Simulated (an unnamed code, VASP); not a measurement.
# MoRu5 (Ru0.84Mo0.16, hexagonal close-packed): VASP beside the unnamed code, part 2 of 2

Wanted: the spread between two codes on one cell, functional and k mesh. The cell is invented: As first built, before any earlier steps moved the atoms or strained the cell (in the runner's words): 3x3x2 conventional cells of the Ru type (36 atoms: 6 Mo, 30 Ru); Ru/Mo share their sites, the best of 600 random draws by like-pair counts in two shells; start lattice of Ru; atoms moved at random by 0.02 A. It may not be a known or stable phase. The structure shown is the start of the unnamed-code relaxation below; VASP solves that cell, so the two are compared at the walk's first step.

VASP 6.6.1 and the unnamed code.

So far: Set-up; the unnamed code: relaxation, PBE.

### 3. VASP: single point, PBE, start cell

Level of this step: PBE; plane waves and PAW (Mo_sv, Ru_pv); invented cell (VASP).

The same cell, functional, mesh and smearing now go to VASP, with its own data sets.

Lines of VASP's logs that name or quote its potential files are left out.

INCAR reads:

```
SYSTEM = MoRu5
PREC = Accurate
ENCUT = 400
EDIFF = 1E-06
NELM = 120
ISMEAR = 1
SIGMA = 0.15
LREAL = Auto
ALGO = Normal
GGA = PE
NBANDS = 292
LASPH = .TRUE.
LORBIT = 11
LWAVE = .FALSE.
LCHARG = .FALSE.
ISIF = 2
GGA_COMPAT = .FALSE.
KPAR = 4
```

POSCAR reads:

```
MoRu5
1.0
    8.2166300000      0.0020500000     -0.0026800000
   -4.1065400000      7.1090100000     -0.0001900000
   -0.0028200000     -0.0018600000      8.6844600000
Mo Ru
6 30
Direct
    0.2234529504      0.7792602570      0.8747517881
    0.4402727878      0.2154359550      0.1284502276
    0.5531259967      0.4447989370      0.8677415625
    0.7808864659      0.5590399202      0.1189249525
    0.8893219879      0.4398753927      0.3772447520
    0.8896711104      0.7830032642      0.3773444853
    0.1110848804      0.2232522534      0.1237774283
    0.2231619584      0.1139597485      0.3755236050
    0.1115201782      0.2237065734      0.6241310776
    0.2221394321      0.1138369666      0.8728599087
    0.1110152876      0.5560694558      0.1241416477
    0.2242563981      0.4426544825      0.3735851292
    0.1116519443      0.5569031861      0.6232287372
    0.2221089494      0.4425188560      0.8743525021
    0.1106285654      0.8872546590      0.1231354699
    0.2220459686      0.7782012696      0.3740869255
    0.1118995054      0.8879197831      0.6236621040
    0.5557025041      0.1112475079      0.3757182853
    0.4438343740      0.2194466681      0.6228056979
    0.5573046011      0.1135998333      0.8735621052
    0.4444586000      0.5562830604      0.1252578563
    0.5552216749      0.4448245096      0.3763932945
    0.4430945977      0.5578627255      0.6236764851
    0.4444178378      0.8873559771      0.1255759872
    0.5559121071      0.7762905034      0.3745008141
    0.4440923068      0.8884569409      0.6234767590
    0.5573111647      0.7775041902      0.8750274997
    0.7771695455      0.2219064938      0.1229466169
    0.8905688260      0.1122896860      0.3732077826
    0.7773172859      0.2216863449      0.6257758491
    0.8916681648      0.1130252591      0.8739876913
    0.7787076586      0.5561346537      0.6253575469
    0.8898267454      0.4432965701      0.8730616483
    0.7767678432      0.8888911865      0.1229610853
    0.7759577377      0.8889948468      0.6257900291
    0.8899143236      0.7811774614      0.8724242376
```

KPOINTS reads:

```
Automatic mesh
0
Gamma
3 3 3
0 0 0
```

The projector-augmented-wave data sets are Mo_sv and Ru_pv (PBE family, release 64).

Launch:

```bash
mpirun -np 4 vasp_std
```

Numbers of over 12 decimals in the logs are rounded to 6 here.

The log of the run:

```text
[banner, memory and clock lines left out]
running    4 mpi-ranks, on    1 nodes
[...]
LDA part: xc-table for (Slater+PW92), standard interpolation
 POSCAR, INCAR and KPOINTS ok, starting setup
[...]
entering main loop
       N       E                     dE             d eps       ncg     rms          rms(c)
DAV:   1     0.613676145305E+04    0.61368E+04   -0.26293E+05  8416   0.158E+03
DAV:   2    -0.361690583872E+02   -0.61729E+04   -0.60127E+04  8416   0.555E+02
DAV:   3    -0.350326410055E+03   -0.31416E+03   -0.29612E+03 11092   0.116E+02
DAV:   4    -0.367137034242E+03   -0.16811E+02   -0.16389E+02 10104   0.193E+01
[...]
DAV:  22    -0.343081569490E+03    0.31751E-05   -0.41718E-06  7488   0.747E-03    0.575E-03
DAV:  23    -0.343081568212E+03    0.12777E-05   -0.14000E-06  4976   0.581E-03    0.271E-03
DAV:  24    -0.343081567728E+03    0.48443E-06   -0.68991E-07  4648   0.339E-03
   1 F= -.34308157E+03 E0= -.34307839E+03  d E =-.953561E-02
```

OUTCAR, selected parts (step 3):

```text
  Total       -2.8039451     -3.0617226     -2.8684373      0.0847381      0.0067996      0.0078051
  in kB       -8.8546600     -9.6687031     -9.0583219      0.2675971      0.0214727      0.0246481
  external PRESSURE =      -9.1938950 kB  Pullay stress =       0.0000000 kB

 POSITION                                       TOTAL-FORCE (eV/Angst)
 -----------------------------------------------------------------------------------
     -1.36650      5.53860      7.59600         0.001840      0.002110     -0.004539
      2.73250      1.53220      1.11430         0.008688      0.002168     -0.009765
      2.71580      3.16160      7.53430        -0.010280     -0.008502      0.003492
      4.12020      3.97560      1.03060         0.014741      0.008332     -0.004989
      5.49980      3.12820      3.27370        -0.000508      0.004835      0.012656
      4.09360      5.56750      3.27450        -0.006143      0.008408      0.019728
     -0.00440      1.58710      1.07460        -0.007677     -0.001871      0.019841
      1.36460      0.80990      3.26060        -0.009565      0.003192      0.007391
     -0.00410      1.58940      5.41990         0.004812     -0.000768      0.012314
      1.35530      0.80810      7.57970        -0.009017     -0.004771     -0.018090
     -1.37170      3.95310      1.07770         0.004211     -0.004301     -0.000460
      0.02380      3.14660      3.24370         0.011245     -0.000638      0.003593
     -1.37130      3.95810      5.41200         0.004339     -0.005284     -0.004085
      0.00530      3.14470      7.59260        -0.006361     -0.002629     -0.000860
[...]
-----------------------------------------------------------------------------------
    total drift:                                0.003726     -0.001523      0.004679

  FREE ENERGIE OF THE ION-ELECTRON SYSTEM (eV)
  ---------------------------------------------------
  free  energy   TOTEN  =      -343.0815677276 eV

  energy  without entropy=     -343.0720321171  energy(sigma->0) =     -343.07838919

[... 2 further parts left out ...]
[key lines of the parts left out:]
E-fermi :  12.3864
```

The run ends at a pressure of -0.92 GPa, with forces up to 0.022 eV/Å.

### 4. Comparison

Known differences besides the potentials themselves: the data sets hold 564 valence electrons in the unnamed code (on its default PAW (the set named soft_2) files) and 504 in VASP; the cutoff is 520 eV in the unnamed code and 400 eV in VASP (PREC = Accurate, projectors in real space). Total energies have different zeros and are not compared.

The largest component of a force difference here is 13 meV/Å.

### 5. Summary of results

| Quantity | Value |
| --- | --- |
| r.m.s. force difference (single point, PBE, start cell) | 5.0 meV/Å |

In words: The r.m.s. force difference is 5.0 meV/Å (single point, PBE, start cell), within the 12 meV/Å picked in this series as the mark of a large difference. The data sets hold unlike numbers of valence electrons (564 in the unnamed code and 504 in VASP), so part of the differences may come from the potentials. VASP runs on this material, other cells and data sets included, that failed, so that no pair exists: single point, PBE (timeout). How closely two codes agree says nothing of how well the functional describes the real material.

[Lines on the potential files, build, host, timing and source positions are cut from VASP's logs without a mark.]

[Logs are printed without paths, hosts, clocks, repeated set-up lines and the standing remarks that a program may print on its own settings, such as how far it seeks lower states.]

[Hosts, paths, dates, database ids (printed as entryN), source tags and the programs' standing remarks are cut or masked in the printed files.]

[VASP runs that did not converge can be left out without a line of their own.]
